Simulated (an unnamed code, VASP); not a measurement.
# Ca5Si3 (I4/mcm): VASP beside the unnamed code, part 2 of 2

Wanted: the spread between two codes on one cell, functional and k mesh. The cell is taken from a series of runs on this material, whose earlier steps may have relaxed, scaled, displaced or heated it; both programs get it as it stands.

VASP 6.6.1 and the unnamed code.

So far: Set-up; the unnamed code: relaxation of cell and atoms, PBE.

### Step 3. VASP: relaxation of cell and atoms, PBE

Level of this step: PBE; plane waves and PAW (Ca_sv, Si) (VASP).

The same cell, functional, mesh and smearing now go to VASP, with its own data sets.

Lines of VASP's logs that name or quote its potential files are left out.

INCAR

```
SYSTEM = Ca5Si3
PREC = Accurate
ENCUT = 500
EDIFF = 1E-07
NELM = 120
ISMEAR = -1
SIGMA = 0.05
LREAL = .FALSE.
ALGO = Normal
GGA = PE
NBANDS = 78
LORBIT = 11
LWAVE = .FALSE.
LCHARG = .FALSE.
ISIF = 3
IBRION = 2
NSW = 80
EDIFFG = -0.005
LASPH = .TRUE.
GGA_COMPAT = .FALSE.
NELMIN = 4
KPAR = 4
```

POSCAR

```
Ca5Si3
1.0
   -3.8269150000      3.8269150000      7.3877950000
    3.8269150000     -3.8269150000      7.3877950000
    3.8269150000      3.8269150000     -7.3877950000
Ca Si
10 6
Direct
    0.0415317350      0.1803899276      0.5000000000
    0.5415317350      0.0415317350      0.8611418074
    0.1803899276      0.6803899276      0.1388581926
    0.4584682650      0.9584682650      0.1388581926
    0.6803899276      0.5415317350      0.5000000000
    0.9584682650      0.8196100724      0.5000000000
    0.3196100724      0.4584682650      0.5000000000
    0.8196100724      0.3196100724      0.8611418074
    0.5000000000      0.5000000000      1.0000000000
    1.0000000000      1.0000000000      1.0000000000
    0.1121010004      0.6121010004      0.7242020008
    0.6121010004      0.8878989996      0.5000000000
    0.3878989996      0.1121010004      0.5000000000
    0.8878989996      0.3878989996      0.2757979992
    0.7500000000      0.7500000000      1.0000000000
    0.2500000000      0.2500000000      1.0000000000
```

KPOINTS

```
Automatic mesh
0
Gamma
7 7 7
0 0 0
```

The projector-augmented-wave data sets are Ca_sv and Si (PBE family, release 64).

Run with:

```sh
$ mpirun -np 4 vasp_std
```

Numbers of over 12 decimals in the logs are rounded to 6 here.

Output:

```text
[banner, memory and clock lines left out]
running    4 mpi-ranks, on    1 nodes
 distrk:  each k-point on    1 cores,    4 groups
 distr:  one band on    1 cores,    1 groups

 POSCAR found type information on POSCAR CaSi
 POSCAR found :  2 types and      16 ions
 LDA part: xc-table for (Slater+PW92), standard interpolation
 POSCAR, INCAR and KPOINTS ok, starting setup
 FFT: planning ... GRIDC
 FFT: planning ... GRID_SOFT
 FFT: planning ... GRID
 WAVECAR not read
 entering main loop
       N       E                     dE             d eps       ncg     rms          rms(c)
DAV:   1     0.118540901826E+04    0.11854E+04   -0.56948E+04  6240   0.143E+03
DAV:   2     0.320575863457E+02   -0.11534E+04   -0.11291E+04  6398   0.434E+02
DAV:   3    -0.531273076004E+02   -0.85185E+02   -0.82518E+02  9424   0.912E+01
DAV:   4    -0.618145942529E+02   -0.86873E+01   -0.86394E+01 10576   0.247E+01
DAV:   5    -0.625540839764E+02   -0.73949E+00   -0.73874E+00  9128   0.566E+00    0.127E+01
DAV:   6    -0.600924988048E+02    0.24616E+01   -0.50723E+00  7518   0.520E+00    0.726E+00
DAV:   7    -0.596435883671E+02    0.44891E+00   -0.28533E+00  8544   0.450E+00    0.165E+00
DAV:   8    -0.596512998595E+02   -0.77115E-02   -0.80487E-01  7838   0.251E+00    0.699E-01
DAV:   9    -0.596503005424E+02    0.99932E-03   -0.58558E-02  8656   0.662E-01    0.309E-01
DAV:  10    -0.596517714264E+02   -0.14709E-02   -0.89461E-03  8978   0.258E-01    0.160E-01
DAV:  11    -0.596521707760E+02   -0.39935E-03   -0.10124E-03  7896   0.101E-01    0.458E-02
DAV:  12    -0.596521276782E+02    0.43098E-04   -0.26143E-04  7770   0.620E-02    0.153E-02
DAV:  13    -0.596521345200E+02   -0.68418E-05   -0.35627E-05  9680   0.187E-02    0.436E-03
DAV:  14    -0.596521339687E+02    0.55131E-06   -0.35198E-06  9024   0.692E-03    0.255E-03
DAV:  15    -0.596521333960E+02    0.57271E-06   -0.51582E-07  6520   0.249E-03    0.477E-04
DAV:  16    -0.596521333710E+02    0.24980E-07   -0.63447E-08  3944   0.121E-03
   1 F= -.59652133E+02 E0= -.59625948E+02  d E =-.596521E+02
[... from here on, the cycles between the ionic steps are left out ...]
   2 F= -.59657430E+02 E0= -.59630078E+02  d E =-.529619E-02
   3 F= -.59662125E+02 E0= -.59632595E+02  d E =-.999121E-02
   4 F= -.59662219E+02 E0= -.59632352E+02  d E =-.100860E-01
   5 F= -.59664104E+02 E0= -.59633238E+02  d E =-.188499E-02
   6 F= -.59664196E+02 E0= -.59633490E+02  d E =-.197685E-02
   7 F= -.59664473E+02 E0= -.59633640E+02  d E =-.276856E-03
   8 F= -.59664655E+02 E0= -.59633601E+02  d E =-.458766E-03
 curvature:  -2.16 expect dE=-0.277E-03 dE for cont linesearch -0.593E-07
 trial: gam= 0.54746 g(F)=  0.115E-03 g(S)=  0.134E-04 ort =-0.274E-05 (trialstep = 0.189E+01)
 search vector abs. value=  0.207E-03
 bond charge predicted
       N       E                     dE             d eps       ncg     rms          rms(c)
DAV:   1    -0.596647471480E+02   -0.92120E-04   -0.83108E-02  6240   0.128E+00    0.101E-01
DAV:   2    -0.596648310489E+02   -0.83901E-04   -0.28761E-03  7256   0.250E-01    0.555E-02
DAV:   3    -0.596647764610E+02    0.54588E-04   -0.19237E-04  9010   0.584E-02    0.172E-02
DAV:   4    -0.596647756711E+02    0.78984E-06   -0.47732E-05  8960   0.188E-02    0.797E-03
DAV:   5    -0.596647779192E+02   -0.22481E-05   -0.36464E-06  9000   0.721E-03    0.555E-03
DAV:   6    -0.596647822798E+02   -0.43605E-05   -0.12902E-06  8360   0.430E-03    0.124E-03
DAV:   7    -0.596647829360E+02   -0.65623E-06   -0.10008E-07  4232   0.128E-03    0.522E-04
DAV:   8    -0.596647831310E+02   -0.19503E-06   -0.48950E-08  3768   0.767E-04    0.199E-04
DAV:   9    -0.596647831662E+02   -0.35196E-07   -0.25060E-08  3744   0.639E-04
   9 F= -.59664783E+02 E0= -.59633798E+02  d E =-.128148E-03
 trial-energy change:   -0.000128  1 .order   -0.000132   -0.000239   -0.000025
 step:   2.1448(harm=  2.1100)  dis= 0.00135  next Energy=   -59.664785 (dE=-0.130E-03)
 reached required accuracy - stopping structural energy minimisation
```

OUTCAR, selected parts (step 3):

```text
ion  position               nearest neighbor table
   1  0.042  0.180  0.500-  13 3.04  14 3.08  11 3.08
   2  0.542  0.042  0.861-  14 3.04  13 3.08  12 3.08
   3  0.180  0.680  0.139-  11 3.04  12 3.08  13 3.08
   4  0.458  0.958  0.139-  11 3.04  12 3.08  13 3.08
   5  0.680  0.542  0.500-  12 3.04  14 3.08  11 3.08
   6  0.958  0.820  0.500-  12 3.04  11 3.08  14 3.08
   7  0.320  0.458  0.500-  13 3.04  11 3.08  14 3.08
   8  0.820  0.320  0.861-  14 3.04  13 3.08  12 3.08
   9  0.500  0.500  0.000-  12 3.09  13 3.09  14 3.09  11 3.09
  10  0.000  0.000  0.000-  13 3.09  12 3.09  14 3.09  11 3.09
  11  0.112  0.612  0.724-  14 2.43   4 3.04   3 3.04   7 3.08   6 3.08   5 3.08   1 3.08  10 3.09
                             9 3.09
  12  0.612  0.888  0.500-  13 2.43   6 3.04   5 3.04   4 3.08   2 3.08   8 3.08   3 3.08  10 3.09
                             9 3.09
  13  0.388  0.112  0.500-  12 2.43   7 3.04   1 3.04   2 3.08   4 3.08   8 3.08   3 3.08   9 3.09
                            10 3.09
  14  0.888  0.388  0.276-  11 2.43   2 3.04   8 3.04   1 3.08   5 3.08   6 3.08   7 3.08  10 3.09
                             9 3.09
  15  0.750  0.750  0.000-
  16  0.250  0.250  0.000-

  LATTYP: Found a body centered tetragonal cell.
 ALAT       =     7.6538300000
 C/A-ratio  =     1.9304831699

 Subroutine GETGRP returns: Found 16 space group operations
 (whereof  8 operations were pure point group operations)

The static configuration has the point symmetry C_4h.
 The point group associated with its full space group is D_4h.

 Found     40 irreducible k-points:

   k-points           NKPTS =     40   k-points in BZ     NKDIM =     40   number of bands    NBANDS=     78

   dimension x,y,z NGX =    70 NGY =   70 NGZ =   70
   dimension x,y,z NGXF=   140 NGYF=  140 NGZF=  140

   ENCUT  =  500.0 eV  36.75 Ry    6.06 a.u.  16.70 16.70 16.70*2*pi/ulx,y,z

   NELECT =     124.0000    total number of electrons

 k-points in reciprocal lattice and weights: Automatic mesh
   0.00000000  0.00000000  0.00000000       0.003
   0.14285714  0.00000000  0.00000000       0.023
   0.28571429  0.00000000 -0.00000000       0.023
   0.42857143  0.00000000 -0.00000000       0.023
   0.14285714  0.14285714  0.00000000       0.023
   0.28571429  0.14285714 -0.00000000       0.047
   0.42857143  0.14285714 -0.00000000       0.047
  -0.42857143  0.14285714  0.00000000       0.047
  -0.28571429  0.14285714  0.00000000       0.047
[...]
-0.42857143  0.42857143  0.42857143       0.012
  -0.42857143 -0.42857143  0.42857143       0.006

 average (electrostatic) potential at core
       1 -46.1900       2 -46.1900       3 -46.1900       4 -46.1900       5 -46.1900
       6 -46.1900       7 -46.1900       8 -46.1900       9 -46.0285      10 -46.0285
      11 -84.7311      12 -84.7311      13 -84.7311      14 -84.7311      15 -84.9103
      16 -84.9103

 E-fermi :   3.5646

 k-point     1 :       0.0000    0.0000    0.0000
  band No.  band energies     occupation
    ...
     60       3.2428      1.99680
     61       3.4677      1.74838
     62       3.4677      1.74838
     63       3.4680      1.74701
     64       3.5671      0.97558
     65       4.9050      0.00000
     66       4.9050      0.00000
     67       4.9594      0.00000
     68       4.9918      0.00000
     69       5.2541      0.00000
    ...

 k-point     2 :       0.1429    0.0000    0.0000
  band No.  band energies     occupation
    ...
     59       3.1758      1.99916
     60       3.4099      1.91339
     61       3.4196      1.89584
     62       3.4593      1.78324
     63       3.5232      1.39235
     64       3.6209      0.48979
     65       4.8303      0.00000
     66       4.8333      0.00000
     67       4.9748      0.00000
     68       5.0748      0.00000
    ...

 k-point     3 :       0.2857    0.0000   -0.0000
  band No.  band energies     occupation
    ...
     58       2.7557      2.00000
     59       2.9736      1.99999
     60       3.3614      1.96622
     61       3.3813      1.95015
     62       3.4371      1.85526
     63       3.7775      0.02792
     64       3.8972      0.00258
     65       4.6800      0.00000
     66       4.7042      0.00000
     67       4.9249      0.00000
    ...

  Total       -0.0113838     -0.0113838      0.0059432      0.0000000     -0.0000000      0.0000000
  in kB       -0.0422708     -0.0422708      0.0220686      0.0000000     -0.0000000      0.0000000
  external PRESSURE =      -0.0208243 kB  Pullay stress =       0.0000000 kB

  energy-cutoff  :      500.00
  volume of cell :      431.48
      direct lattice vectors                 reciprocal lattice vectors
    -3.818627204  3.818627204  7.397499095     0.000000000  0.130937107  0.067590410
     3.818627204 -3.818627204  7.397499095     0.130937107  0.000000000  0.067590410
     3.818627204  3.818627204 -7.397499095     0.130937107  0.130937107  0.000000000

 POSITION                                       TOTAL-FORCE (eV/Angst)
 -----------------------------------------------------------------------------------
      2.44673      1.37189     -2.08136         0.000415     -0.000415      0.001135
      1.37189      5.19052     -2.08136        -0.000415     -0.000415      0.001135
      2.44673     -1.37189      5.31614         0.000415      0.000415      0.001135
      2.44673     -1.37189      9.47886         0.000415      0.000415     -0.001135
      1.37189      2.44673      5.31614        -0.000415      0.000415      0.001135
      1.37189      2.44673      9.47886        -0.000415      0.000415     -0.001135
      2.44673      1.37189      2.08136         0.000415     -0.000415     -0.001135
      1.37189      5.19052      2.08136        -0.000415     -0.000415     -0.001135
      0.00000      0.00000      7.39750        -0.000000     -0.000000     -0.000000
      0.00000      0.00000     -0.00000        -0.000000     -0.000000     -0.000000
      4.67762      0.85900      0.00000         0.002186      0.002186      0.000000
      2.95963      0.85900      7.39750        -0.002186      0.002186     -0.000000
      0.85900      2.95963      0.00000         0.002186     -0.002186     -0.000000
     -0.85900      2.95963      7.39750        -0.002186     -0.002186     -0.000000
      0.00000      0.00000     11.09625        -0.000000      0.000000     -0.000000
      0.00000      0.00000      3.69875        -0.000000      0.000000     -0.000000
 -----------------------------------------------------------------------------------
    total drift:                               -0.000000      0.000000      0.000000

  FREE ENERGIE OF THE ION-ELECTRON SYSTEM (eV)
  ---------------------------------------------------
  free  energy   TOTEN  =       -59.6647831662 eV

  energy  without entropy=      -59.6028123254  energy(sigma->0) =      -59.63379775

 reached required accuracy - stopping structural energy minimisation

 total charge
# of ion       s       p       d       tot
------------------------------------------
    1        2.051   5.847   0.244   8.141
    2        2.051   5.847   0.244   8.141
    3        2.051   5.847   0.244   8.141
    4        2.051   5.847   0.244   8.141
    5        2.051   5.847   0.244   8.141
    6        2.051   5.847   0.244   8.141
    7        2.051   5.847   0.244   8.141
    8        2.051   5.847   0.244   8.141
    9        2.063   5.854   0.254   8.170
   10        2.063   5.854   0.254   8.170
   11        0.766   0.907   0.000   1.672
   12        0.766   0.907   0.000   1.672
   13        0.766   0.907   0.000   1.672
   14        0.766   0.907   0.000   1.672
   15        0.774   0.823   0.000   1.596
   16        0.774   0.823   0.000   1.596
--------------------------------------------------
tot         25.142  63.753   2.457  91.353

[... 3 further parts left out ...]
```

CONTCAR:

```
Ca5Si3
   1.00000000000000
    -3.8186272039382669    3.8186272039382669    7.3974990947548385
     3.8186272039382669   -3.8186272039382669    7.3974990947548385
     3.8186272039382669    3.8186272039382669   -7.3974990947548385
  Ca              Si
    10     6
Direct
     0.0389519688828316    0.1796884115022288    0.5000000000000000
     0.5389519688828316    0.0389519688828316    0.8592635573806028
     0.1796884115022288    0.6796884115022287    0.1407364426193972
     0.4610480311171685    0.9610480311171684    0.1407364426193972
     0.6796884115022287    0.5389519688828316    0.5000000000000000
     0.9610480311171684    0.8203115884977713    0.5000000000000000
     0.3203115884977712    0.4610480311171685    0.5000000000000000
     0.8203115884977713    0.3203115884977712    0.8592635573806028
     0.5000000000000000    0.5000000000000000    0.0000000000000000
     0.0000000000000000    0.0000000000000000    0.0000000000000000
     0.1124746034367487    0.6124746034367488    0.7249492068734902
     0.6124746034367488    0.8875253965632512    0.5000000000000000
     0.3875253965632514    0.1124746034367487    0.5000000000000000
     0.8875253965632512    0.3875253965632514    0.2750507931265099
     0.7500000000000000    0.7500000000000000    0.0000000000000000
     0.2500000000000000    0.2500000000000000    0.0000000000000000
```

The run keeps the 16 symmetry operations of its start, so it cannot find a distortion of lower symmetry.

### Step 4. Comparison

Known differences besides the potentials themselves: the cutoff is 420 eV in the unnamed code and 500 eV in VASP; the unnamed code adds a Pulay correction to the stress that steers its cell, VASP none. Total energies have different zeros and are not compared.

The two programs side by side:

```csv
quantity,unnamed code,VASP,difference
volume (Å³),430.60,431.48,-0.20 %
"edge a after relaxation, in the typed setting (Å)",9.149,9.159,-0.10 %
```

### Step 5. What came out

```
difference in volume (relaxation of cell and atoms, PBE) : -0.20 %
```

The difference in volume is -0.20 % (relaxation of cell and atoms, PBE), within the 1.2 % picked in this series as the mark of a large difference, as far as the stopping tolerances let one tell. How closely two codes agree says nothing of how well the functional describes the real material.

[Lines on the potential files, build, host, timing and source positions are cut from VASP's logs without a mark.]

[Logs are printed without paths, hosts, clocks, repeated set-up lines and the standing remarks that a program may print on its own settings, such as how far it seeks lower states.]

[Hosts, paths, dates, database ids (printed as entryN), source tags and the programs' standing remarks are cut or masked in the printed files.]

[VASP runs that did not converge can be left out without a line of their own.]
